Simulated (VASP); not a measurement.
# K2Pt (I4/mmm) in VASP: single point with PBEsol

Aim: the single point of K2Pt with PBEsol.

Program: VASP 6.6.1. These are calculated values, not measurements. Logs are shortened: lines on timing, memory, paths and dates and some standing lists are left out, and cuts for length are marked.

## 1. The cell of the first run

It takes space group I4/mmm (No. 139, tetragonal). Conventional cell: a = 5.080 Å, b = 5.080 Å, c = 7.374 Å, α = 90.00°, β = 90.00°, γ = 90.00°. Within 4.1 Å of K (site symmetry -4m2) lie 4 Pt at 3.14 Å and 6 K at 3.59 to 3.69 Å. Within 4.1 Å of Pt (site symmetry 4/mmm) lie 8 K at 3.14 Å.

## 2. Single point, PBEsol (strain -0.050 along x and y, -0.025 along z)

Input file INCAR:

```
SYSTEM = K2Pt
ALGO = Normal
EDIFF = 1E-6
ENCUT = 500
GGA = PS
GGA_COMPAT = .FALSE.
ISIF = 2
ISMEAR = 0
LASPH = .TRUE.
LCHARG = .FALSE.
LREAL = .FALSE.
LWAVE = .FALSE.
NBANDS = 21
NELM = 120
PREC = Accurate
SIGMA = 0.05
```

Input file KPOINTS:

```
k-points
0
G
  6 6 6
  0 0 0
```

Input file POSCAR:

```
K2Pt
1.0
    0.0000000000      3.5923899830      3.6869265615
    3.5923899830      0.0000000000      3.6869265615
    3.5923899830      3.5923899830      0.0000000000
K Pt
2 1
Direct
    0.7500000000      0.7500000000      0.7500000000
    0.2500000000      0.2500000000      0.2500000000
    0.0000000000      0.0000000000      0.0000000000
```

Potentials or basis: VASP PAW PBE potentials, release 64 (K_sv, Pt).

On the command line:

```bash
cat potpaw_PBE.64/K_sv/POTCAR potpaw_PBE.64/Pt/POTCAR > POTCAR
mpirun -np 1 vasp_std > vasp.out
```

OUTCAR:

```text
SYSTEM = K2Pt
   EDIFF = 1E-6
   ENCUT = 500
   GGA = PS
   ISIF = 2
   ISMEAR = 0
   LASPH = .TRUE.
   LREAL = .FALSE.
   NELM = 120
   PREC = Accurate

 ion  position               nearest neighbor table
   1  0.750  0.750  0.750-   3 3.14   3 3.14   3 3.14   3 3.14   2 3.59   2 3.59   2 3.59   2 3.59
                             2 3.69   2 3.69
   2  0.250  0.250  0.250-   3 3.14   3 3.14   3 3.14   3 3.14   1 3.59   1 3.59   1 3.59   1 3.59
                             1 3.69   1 3.69
   3  0.000  0.000  0.000-   1 3.14   1 3.14   1 3.14   1 3.14   2 3.14   2 3.14   2 3.14   2 3.14

  LATTYP: Found a body centered tetragonal cell.
 ALAT       =     5.0804066353
 C/A-ratio  =     1.4514297088

  Lattice vectors:

 A1 = (  -3.5923899830,   0.0000000000,   3.6869265615)
 A2 = (   3.5923899830,   0.0000000000,   3.6869265615)
 A3 = (   0.0000000000,   3.5923899830,  -3.6869265615)

Analysis of symmetry for initial positions (statically):
=====================================================================
 Subroutine PRICEL returns:
 Original cell was already a primitive cell.

 Routine SETGRP: Setting up the symmetry group for a
 body centered tetragonal supercell.

 Subroutine GETGRP returns: Found 16 space group operations
 (whereof 16 operations were pure point group operations)
 out of a pool of 16 trial point group operations.

The static configuration has the point symmetry D_4h.

Analysis of symmetry for dynamics (positions and initial velocities):
=====================================================================
 Subroutine PRICEL returns:
 Original cell was already a primitive cell.

 Routine SETGRP: Setting up the symmetry group for a
 body centered tetragonal supercell.

 Subroutine GETGRP returns: Found 16 space group operations
 (whereof 16 operations were pure point group operations)
 out of a pool of 16 trial point group operations.

The dynamic configuration has the point symmetry D_4h.

 Subroutine INISYM returns: Found 16 space group operations
 (whereof 16 operations are pure point group operations),
 and found     1 'primitive' translations

----------------------------------------------------------------------------------------

                                     Primitive cell

  volume of cell :      95.1615

  direct lattice vectors                    reciprocal lattice vectors
     0.000000000  3.592389983  3.686926561    -0.139183107  0.139183107  0.135614310
     3.592389983  0.000000000  3.686926561     0.139183107 -0.139183107  0.135614310
     3.592389983  3.592389983  0.000000000     0.139183107  0.139183107 -0.135614310

  length of vectors
[... 80 lines left out ...]
   LSORBIT =      F    spin-orbit coupling
   LASPH  =      T    aspherical Exc in radial PAW
   ENCUT  =  500.0 eV  36.75 Ry    6.06 a.u.   9.39  9.39  9.26*2*pi/ulx,y,z
   NELM   =    120;   NELMIN=  2; NELMDL= -5     # of ELM steps
   EDIFF  = 0.1E-05   stopping-criterion for ELM
   LREAL  =      F    real-space projection
[... 7 lines left out ...]
   TEBEG  =    0.0;   TEEND  =   0.0 temperature during run
   PSTRESS=    0.0 pullay stress
   NELECT =      28.0000    total number of electrons
   NUPDOWN=      -1.0000    fix difference up-down
   EMIN   =  10.00;   EMAX   =-10.00  energy-range for DOS
   EFERMI =   0.00;   METHOD = LEGACY
   ISMEAR =     0;   SIGMA  =   0.05  broadening in eV -4-tet -1-fermi 0-gaus
   EFERMI_NEDOS =   21; number of points for ismear=-14 and -15
   IALGO  =     38    algorithm
   IMIX   =      4    mixing-type and parameters
     AMIX     =   0.40;   BMIX     =  1.00
     AMIX_MAG =   1.60;   BMIX_MAG =  1.00
  volume/ion in A,a.u.               =      31.72       214.06
  Fermi-wavevector in a.u.,A,eV,Ry     =   1.088864  2.057655 16.131409  1.185625
  Thomas-Fermi vector in A             =   2.225055
   LORBIT       =      0    0 simple, 1 ext, 2 COOP (PROOUT), +10 PAW based schemes
   GGA     = PS    functional components
   LHFCALC =     F    Hartree Fock is set to
   AEXX    =    0.0000 exact exchange contribution
   IVDW    =     0    specifies the selected vdW correction
   LEPSILON=     F    determine dielectric tensor
   LRPA    =     F    only Hartree local field effects (RPA)
 non-spin polarized calculation
 Gauss-broadening in eV      SIGMA  =   0.05
  energy-cutoff  :      500.00
  volume of cell :       95.16
 maximum number of plane-waves:      2445
 NGX is ok and might be reduce to    40
   NGX = 19   NGY = 19   NGZ = 19

 number of electron      28.0000002 magnetization

 Free energy of the ion-electron system (eV)
  ---------------------------------------------------
  ext. energy  EPLUGINS =         0.00000000
  ---------------------------------------------------
  free energy    TOTEN  =        -8.71603263 eV

  energy without entropy =       -8.71603263  energy(sigma->0) =       -8.71603263

 E-fermi :   0.8868     XC(G=0):  -8.2858

 val. band max:        0.6363432225   @ k =   0.5000   0.5000   0.0000
 cond. band min:       2.1966169415   @ k =   0.5000   0.0000   0.0000
 fundamental gap:      1.5602737190
 Fermi energy:         0.8868375127

 k-point     1 :       0.0000    0.0000    0.0000
  band No.  band energies     occupation
      1     -28.6356      2.00000
      2     -28.5227      2.00000
      3     -12.3869      2.00000
      4     -12.3869      2.00000
      5     -12.3202      2.00000
      6     -12.0541      2.00000
[... 565 lines left out ...]
     20       7.3949      0.00000
     21       7.9321      0.00000

 [... further k-points ...]

------------------------ aborting loop because EDIFF is reached ----------------------------------------

  FORCE on cell =-STRESS in cart. coord.  units (eV):
  Direction    XX          YY          ZZ          XY          YZ          ZX
  --------------------------------------------------------------------------------------
  -------------------------------------------------------------------------------------
  Total        1.2830672      1.2830672      0.9806221      0.0000000      0.0000000      0.0000000
  in kB       21.6022287     21.6022287     16.5101422      0.0000000      0.0000000      0.0000000
  external PRESSURE =      19.9048665 kB  Pullay stress =       0.0000000 kB

 VOLUME and BASIS-vectors are now :
 -----------------------------------------------------------------------------
  energy-cutoff  :      500.00
  volume of cell :       95.16
      direct lattice vectors                 reciprocal lattice vectors
     0.000000000  3.592389983  3.686926561    -0.139183107  0.139183107  0.135614310
     3.592389983  0.000000000  3.686926561     0.139183107 -0.139183107  0.135614310
     3.592389983  3.592389983  0.000000000     0.139183107  0.139183107 -0.135614310

 POSITION                                       TOTAL-FORCE (eV/Angst)
 -----------------------------------------------------------------------------------
      5.38858      5.38858      5.53039         0.000000      0.000000      0.000000
      1.79619      1.79619      1.84346        -0.000000     -0.000000     -0.000000
      0.00000      0.00000      0.00000        -0.000000     -0.000000      0.000000
 -----------------------------------------------------------------------------------
    total drift:                               -0.000000     -0.000000      0.000000

  FREE ENERGIE OF THE ION-ELECTRON SYSTEM (eV)
  ---------------------------------------------------
  free  energy   TOTEN  =        -8.7160326311 eV

  energy  without entropy=       -8.7160326311  energy(sigma->0) =       -8.71603263
```

OSZICAR:

```text
N       E                     dE             d eps       ncg     rms          rms(c)
DAV:   1     0.189589984231E+03    0.18959E+03   -0.12717E+04  1276   0.115E+03
DAV:   2     0.286389970864E+01   -0.18673E+03   -0.17741E+03  1462   0.322E+02
DAV:   3    -0.889000864043E+01   -0.11754E+02   -0.11684E+02  2230   0.647E+01
DAV:   4    -0.927936297380E+01   -0.38935E+00   -0.38900E+00  1698   0.975E+00
DAV:   5    -0.929496680853E+01   -0.15604E-01   -0.15603E-01  1953   0.139E+00    0.678E+00
DAV:   6    -0.879629444441E+01    0.49867E+00   -0.18770E+00  1400   0.586E+00    0.630E+00
DAV:   7    -0.873774524907E+01    0.58549E-01   -0.22075E-01  2215   0.237E+00    0.365E+00
DAV:   8    -0.871285916754E+01    0.24886E-01   -0.73171E-02  1405   0.160E+00    0.426E-01
DAV:   9    -0.871488428450E+01   -0.20251E-02   -0.74222E-03  1835   0.416E-01    0.180E-01
DAV:  10    -0.871555800746E+01   -0.67372E-03   -0.82716E-04  1390   0.158E-01    0.732E-02
DAV:  11    -0.871601729151E+01   -0.45928E-03   -0.70206E-04  1483   0.122E-01    0.231E-02
DAV:  12    -0.871603260402E+01   -0.15313E-04   -0.94703E-05  1814   0.403E-02    0.132E-02
DAV:  13    -0.871603297441E+01   -0.37038E-06   -0.30385E-05  1185   0.239E-02    0.540E-03
DAV:  14    -0.871603263107E+01    0.34333E-06   -0.22464E-06  1365   0.726E-03
   1 F= -.87160326E+01 E0= -.87160326E+01  d E =-.208574E-14
```

stdout:

```text
POSCAR found type information on POSCAR K Pt
 POSCAR found :  2 types and       3 ions
 scaLAPACK will be used
 -----------------------------------------------------------------------------
|                                                                             |
|                                                                             |
|     You enforced a specific xc type in the INCAR file but a different       |
|     I HOPE YOU KNOW WHAT YOU ARE DOING!                                     |
|                                                                             |
 -----------------------------------------------------------------------------

 LDA part: xc-table for (Slater+PW92), standard interpolation
 POSCAR, INCAR and KPOINTS ok, starting setup
 FFT: planning ... GRIDC
 FFT: planning ... GRID_SOFT
 FFT: planning ... GRID
 WAVECAR not read
 entering main loop
```

It took 49 s on 1 thread of Intel Xeon 8481C, shared host; peak memory 0.26 GiB.

Results:

```
Free energy            : -8.7160 eV
Pressure               : 2.0 GPa
Band gap on the k mesh : 1.56 eV (least direct gap 1.61 eV)
```

Levels at points of the mesh, in eV from the valence-band top:
```csv
k point,band 12,band 13,band 14,band 15,band 16,band 17
"(0.00, 0.00, 0.00)",-0.02,-0.02,-0.02,3.57,3.67,3.67
"(0.50, 0.00, 0.00)",-0.14,-0.08,-0.05,1.56,4.42,4.57
"(0.50, 0.50, 0.00)",-0.08,-0.08,0.00,1.73,4.04,4.79
"(0.50, 0.00, 0.50)",-0.06,-0.04,-0.01,1.83,4.07,4.64
```

Caveat: the cell differs from its parent crystal (strain -0.050 along x and y, -0.025 along z); the PAW data sets were made with another functional, which shifts forces and pressure a little; spin-orbit coupling is left out, which moves the levels of the heavy elements. A k mesh can miss the band edges.
